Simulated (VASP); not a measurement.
# ScHg (Cmmm) in VASP: further runs

The runs below take ScHg through single point, with PBEsol.

Program: VASP 6.6.1. These are calculated values, not measurements. Logs are shortened: lines on timing, memory, paths and dates and some standing lists are left out, and cuts for length are marked.

### Step 1. The cell of the first run

The structure is orthorhombic, space group Cmmm (No. 65). The conventional cell has a = 4.897 Å, b = 4.946 Å, c = 3.480 Å, α = 90.00°, β = 90.00°, γ = 90.00°. Sc (site symmetry mmm) has 8 Hg at 3.00 to 3.02 Å and 6 Sc at 3.48 Å within 4.0 Å. Within 4.0 Å of Hg (site symmetry mmm) lie 8 Sc at 3.00 to 3.02 Å and 6 Hg at 3.48 Å.

### Step 2. Single point, PBEsol (strain -0.0100 x Voigt [0, 0, 0, 0, 0, 1])

Input file INCAR:

```
ALGO     = Fast           # electronic algorithm
EDIFF    = 1E-6           # SCF threshold, eV
ENCUT    = 520            # plane-wave cutoff, eV
GGA      = PS             # functional
ISIF     = 2              # what is computed and relaxed
ISMEAR   = 0              # smearing method
LASPH    = T              # aspherical terms in the spheres
LCHARG   = F              # write CHGCAR
LREAL    = F              # projectors in reciprocal space
LWAVE    = F              # write WAVECAR
NBANDS   = 18             # bands
NELM     = 80             # most SCF steps
PREC     = Accurate       # precision mode
SIGMA    = 0.15           # smearing width, eV
```

Input file KPOINTS:

```
k-points
0
Gamma
  14 14 14
```

Input file POSCAR:

```
ScHg
1.0
    3.4800000000     -0.0174000000      0.0000000000
   -0.0174000000      3.4800000000      0.0000000000
    0.0000000000      0.0000000000      3.4800000000
Sc Hg
1 1
Direct
    0.5000000000      0.5000000000      0.5000000000
    0.0000000000      0.0000000000      0.0000000000
```

Potentials or basis: VASP PAW PBE potentials, release 64 (Sc_sv, Hg).

Launch:

```bash
cat potpaw_PBE.64/Sc_sv/POTCAR potpaw_PBE.64/Hg/POTCAR > POTCAR
mpirun -np 1 vasp_std > vasp.out
```

OUTCAR:

```text
EDIFF = 1E-6
   ENCUT = 520
   GGA = PS
   ISIF = 2
   ISMEAR = 0
   LASPH = T
   LREAL = F
   NELM = 80
   PREC = Accurate

 ion  position               nearest neighbor table
   1  0.500  0.500  0.500-   2 3.00   2 3.00   2 3.00   2 3.00   2 3.02   2 3.02   2 3.02   2 3.02

   2  0.000  0.000  0.000-   1 3.00   1 3.00   1 3.00   1 3.00   1 3.02   1 3.02   1 3.02   1 3.02

  LATTYP: Found a base centered orthorhombic cell.
 ALAT       =     4.8968558811
 B/A-ratio  =     1.0100502513
 C/A-ratio  =     0.7106600816

  Lattice vectors:

 A1 = (   3.4800000000,  -0.0174000000,   0.0000000000)
 A2 = (  -0.0174000000,   3.4800000000,   0.0000000000)
 A3 = (   0.0000000000,   0.0000000000,   3.4800000000)

Analysis of symmetry for initial positions (statically):
=====================================================================
 Subroutine PRICEL returns:
 Original cell was already a primitive cell.

 Routine SETGRP: Setting up the symmetry group for a
 base centered orthorhombic supercell.

 Subroutine GETGRP returns: Found  8 space group operations
 (whereof  8 operations were pure point group operations)
 out of a pool of  8 trial point group operations.

The static configuration has the point symmetry D_2h.

Analysis of symmetry for dynamics (positions and initial velocities):
=====================================================================
 Subroutine PRICEL returns:
 Original cell was already a primitive cell.

 Routine SETGRP: Setting up the symmetry group for a
 base centered orthorhombic supercell.

 Subroutine GETGRP returns: Found  8 space group operations
 (whereof  8 operations were pure point group operations)
 out of a pool of  8 trial point group operations.

The dynamic configuration has the point symmetry D_2h.

 Subroutine INISYM returns: Found  8 space group operations
 (whereof  8 operations are pure point group operations),
 and found     1 'primitive' translations

----------------------------------------------------------------------------------------

                                     Primitive cell

  volume of cell :      42.1431

  direct lattice vectors                    reciprocal lattice vectors
     3.480000000 -0.017400000  0.000000000     0.287363506  0.001436818  0.000000000
    -0.017400000  3.480000000  0.000000000     0.001436818  0.287363506  0.000000000
     0.000000000  0.000000000  3.480000000     0.000000000  0.000000000  0.287356322

  length of vectors
     3.480043500  3.480043500  3.480000000     0.287367098  0.287367098  0.287356322

[... 76 lines left out ...]
   LSORBIT =      F    spin-orbit coupling
   LASPH  =      T    aspherical Exc in radial PAW
   ENCUT  =  520.0 eV  38.22 Ry    6.18 a.u.   6.47  6.47  6.47*2*pi/ulx,y,z
   NELM   =     80;   NELMIN=  2; NELMDL= -5     # of ELM steps
   EDIFF  = 0.1E-05   stopping-criterion for ELM
   LREAL  =      F    real-space projection
   EDIFFG = 0.1E-04   stopping-criterion for IOM
   NSW    =      0    number of steps for IOM
   IBRION =     -1    ionic relax: 0-MD 1-quasi-New 2-CG
   NFREE  =      0    steps in history (QN), initial steepest desc. (CG)
   ISIF   =      2    stress and relaxation
   ISYM   =      2    0-nonsym 1-usesym 2-fastsym
   POTIM  = 0.5000    time-step for ionic-motion
   TEBEG  =    0.0;   TEEND  =   0.0 temperature during run
   PSTRESS=    0.0 pullay stress
   NELECT =      23.0000    total number of electrons
   NUPDOWN=      -1.0000    fix difference up-down
   EMIN   =  10.00;   EMAX   =-10.00  energy-range for DOS
   EFERMI =   0.00;   METHOD = LEGACY
   ISMEAR =     0;   SIGMA  =   0.15  broadening in eV -4-tet -1-fermi 0-gaus
   EFERMI_NEDOS =   21; number of points for ismear=-14 and -15
   IALGO  =     68    algorithm
   IMIX   =      4    mixing-type and parameters
     AMIX     =   0.40;   BMIX     =  1.00
     AMIX_MAG =   1.60;   BMIX_MAG =  1.00
  volume/ion in A,a.u.               =      21.07       142.20
  Fermi-wavevector in a.u.,A,eV,Ry     =   1.337853  2.528176 24.352406  1.789851
  Thomas-Fermi vector in A             =   2.466369
   LORBIT       =      0    0 simple, 1 ext, 2 COOP (PROOUT), +10 PAW based schemes
   GGA     = PS    functional components
   LHFCALC =     F    Hartree Fock is set to
   AEXX    =    0.0000 exact exchange contribution
   IVDW    =     0    specifies the selected vdW correction
   LEPSILON=     F    determine dielectric tensor
   LRPA    =     F    only Hartree local field effects (RPA)
 non-spin polarized calculation
 RMM-DIIS sequential band-by-band and
 Gauss-broadening in eV      SIGMA  =   0.15
  energy-cutoff  :      520.00
  volume of cell :       42.14
 maximum number of plane-waves:      1161
 NGX is ok and might be reduce to    28
   NGX = 13   NGY = 13   NGZ = 13

 number of electron      22.9999997 magnetization

 Free energy of the ion-electron system (eV)
  ---------------------------------------------------
  ext. energy  EPLUGINS =         0.00000000
  ---------------------------------------------------
  free energy    TOTEN  =        -8.26569763 eV

  energy without entropy =       -8.24086202  energy(sigma->0) =       -8.25327983

 E-fermi :   4.4345     XC(G=0): -11.1778

 val. band max:        4.4319306139   @ k =   0.2857   0.0000   0.4286
 cond. band min:       4.4353973059   @ k =   0.2143   0.2143   0.2143
 fundamental gap:      0.0034666919
 Fermi energy:         4.4344971428

 k-point     1 :       0.0000    0.0000    0.0000
  band No.  band energies     occupation
      1     -45.4486      2.00000
      2     -24.1092      2.00000
      3     -24.1079      2.00000
      4     -24.1069      2.00000
      5      -4.1997      2.00000
      6      -3.5665      2.00000
[... 481 lines left out ...]
      5      -3.4497      2.00000
      6      -3.2642      2.00000
[... 10 lines left out ...]
     17      10.1907      0.00000
     18      12.3625      0.00000

 [... further k-points ...]
[... 5 lines left out ...]
  --------------------------------------------------------------------------------------
  -------------------------------------------------------------------------------------
  Total       -0.1952965     -0.1952965     -0.1955282      0.1391160      0.0000000      0.0000000
  in kB       -7.4246886     -7.4246886     -7.4334947      5.2888444      0.0000000      0.0000000
  external PRESSURE =      -7.4276239 kB  Pullay stress =       0.0000000 kB

 VOLUME and BASIS-vectors are now :
 -----------------------------------------------------------------------------
  energy-cutoff  :      520.00
  volume of cell :       42.14
      direct lattice vectors                 reciprocal lattice vectors
     3.480000000 -0.017400000  0.000000000     0.287363506  0.001436818  0.000000000
    -0.017400000  3.480000000  0.000000000     0.001436818  0.287363506  0.000000000
     0.000000000  0.000000000  3.480000000     0.000000000  0.000000000  0.287356322

 POSITION                                       TOTAL-FORCE (eV/Angst)
 -----------------------------------------------------------------------------------
      1.73130      1.73130      1.74000         0.000000      0.000000      0.000000
      0.00000      0.00000      0.00000        -0.000000      0.000000      0.000000
 -----------------------------------------------------------------------------------
    total drift:                                0.000000      0.000000      0.000000

  FREE ENERGIE OF THE ION-ELECTRON SYSTEM (eV)
  ---------------------------------------------------
  free  energy   TOTEN  =        -8.2656976335 eV

  energy  without entropy=       -8.2408620247  energy(sigma->0) =       -8.25327983
```

OSZICAR:

```text
N       E                     dE             d eps       ncg     rms          rms(c)
DAV:   1     0.246952851944E+03    0.24695E+03   -0.11918E+04 16640   0.133E+03
DAV:   2     0.200421859710E+01   -0.24495E+03   -0.23917E+03 16634   0.412E+02
DAV:   3    -0.919818417295E+01   -0.11202E+02   -0.10943E+02 21370   0.104E+02
DAV:   4    -0.939291696698E+01   -0.19473E+00   -0.19385E+00 22334   0.139E+01
DAV:   5    -0.939516287249E+01   -0.22459E-02   -0.22457E-02 21448   0.130E+00    0.735E+00
RMM:   6    -0.833406885884E+01    0.10611E+01   -0.14019E+00 17851   0.133E+01    0.285E+00
RMM:   7    -0.827878966267E+01    0.55279E-01   -0.12249E+00 21319   0.789E+00    0.193E+00
RMM:   8    -0.826680551972E+01    0.11984E-01   -0.67811E-02 18679   0.338E+00    0.101E+00
RMM:   9    -0.826721913110E+01   -0.41361E-03   -0.26428E-02 20915   0.123E+00    0.300E-01
RMM:  10    -0.826553485140E+01    0.16843E-02   -0.44894E-03 19434   0.840E-01    0.959E-02
RMM:  11    -0.826569782709E+01   -0.16298E-03   -0.12814E-03 22101   0.288E-01    0.453E-02
RMM:  12    -0.826569646030E+01    0.13668E-05   -0.21646E-04 20658   0.149E-01    0.124E-02
RMM:  13    -0.826569683563E+01   -0.37533E-06   -0.49983E-05 19194   0.657E-02    0.687E-03
RMM:  14    -0.826569763346E+01   -0.79783E-06   -0.80457E-06 17731   0.278E-02
   1 F= -.82656976E+01 E0= -.82532798E+01  d E =-.248356E-01
```

stdout:

```text
POSCAR found type information on POSCAR ScHg
 POSCAR found :  2 types and       2 ions
 scaLAPACK will be used
 -----------------------------------------------------------------------------
|                                                                             |
|                                                                             |
|     You enforced a specific xc type in the INCAR file but a different       |
|     I HOPE YOU KNOW WHAT YOU ARE DOING!                                     |
|                                                                             |
 -----------------------------------------------------------------------------

 LDA part: xc-table for (Slater+PW92), standard interpolation
 POSCAR, INCAR and KPOINTS ok, starting setup
 FFT: planning ... GRIDC
 FFT: planning ... GRID_SOFT
 FFT: planning ... GRID
 WAVECAR not read
 entering main loop
```

It took 2 min on 1 thread of Intel Xeon 6975P-C (Granite Rapids), shared host; peak memory 0.45 GiB.

What came out:

```
Free energy            : -8.2657 eV
Pressure               : -0.7 GPa
Band gap on the k mesh : zero (an odd number of electrons rules out a gap without spin polarisation)
```

Stress tensor (GPa, compression positive):
```
-0.74  0.53  0.00
 0.53 -0.74  0.00
 0.00  0.00 -0.74
```

Caveat: the cell differs from its parent crystal (strain -0.0100 x Voigt [0, 0, 0, 0, 0, 1]); the PAW data sets were made with another functional, which shifts forces and pressure a little; spin-orbit coupling is left out, which moves the levels of the heavy elements.

### Step 3. Single point, PBEsol (strain +0.0050 x Voigt [0, 0, 0, 0, 0, 1])

Input file INCAR:

```
SYSTEM = ScHg
  PREC = Accurate
  ENCUT = 520
  EDIFF = 1E-6
  ISMEAR = 0
  SIGMA = 0.15
  LREAL = .False.
  LASPH = .True.
  NELM = 60
  ALGO = Fast
  ISIF = 2
  LWAVE = .False.
  LCHARG = .False.
  GGA = PS
  NBANDS = 18
```

Input file KPOINTS:

```
Automatic mesh
0
Gamma
  14 14 14
  0 0 0
```

Input file POSCAR:

```
ScHg
1.0
    3.4800000000      0.0087000000      0.0000000000
    0.0087000000      3.4800000000      0.0000000000
    0.0000000000      0.0000000000      3.4800000000
Sc Hg
1 1
Direct
    0.5000000000      0.5000000000      0.5000000000
    0.0000000000      0.0000000000      0.0000000000
```

Potentials or basis: VASP PAW PBE potentials, release 64 (Sc_sv, Hg).

Launch:

```bash
cat potpaw_PBE.64/Sc_sv/POTCAR potpaw_PBE.64/Hg/POTCAR > POTCAR
mpirun -np 1 vasp_std > vasp.out
```

Wall time 2 min (1 thread of Intel Xeon 6975P-C (Granite Rapids), shared host); peak memory 0.45 GiB.

Results (log left out):

```
Free energy            : -8.2662 eV
Pressure               : -0.8 GPa
Band gap on the k mesh : zero (an odd number of electrons rules out a gap without spin polarisation)
```

Stress tensor (GPa, compression positive):
```
-0.75 -0.26  0.00
-0.26 -0.75  0.00
 0.00  0.00 -0.75
```

Levels at points of the mesh, in eV from the Fermi level:
```csv
k point,band 10,band 11,band 12,band 13,band 14,band 15
"(0.00, 0.00, 0.00)",-7.15,0.32,0.32,2.47,2.47,2.47
"(0.50, 0.00, 0.00)",-5.07,-3.89,-0.02,0.80,0.80,2.26
"(0.50, 0.50, 0.00)",-4.08,-1.03,-0.98,0.58,2.05,2.07
"(0.00, 0.00, 0.50)",-5.07,-3.89,-0.02,0.78,0.81,2.26
"(0.50, 0.00, 0.50)",-4.08,-1.00,-1.00,0.58,2.06,2.06
"(0.50, 0.50, 0.50)",-1.80,-1.79,-1.78,-0.88,3.01,3.01
```

Caveat: the cell differs from its parent crystal (strain +0.0050 x Voigt [0, 0, 0, 0, 0, 1]); the PAW data sets were made with another functional, which shifts forces and pressure a little; spin-orbit coupling is left out, which moves the levels of the heavy elements.
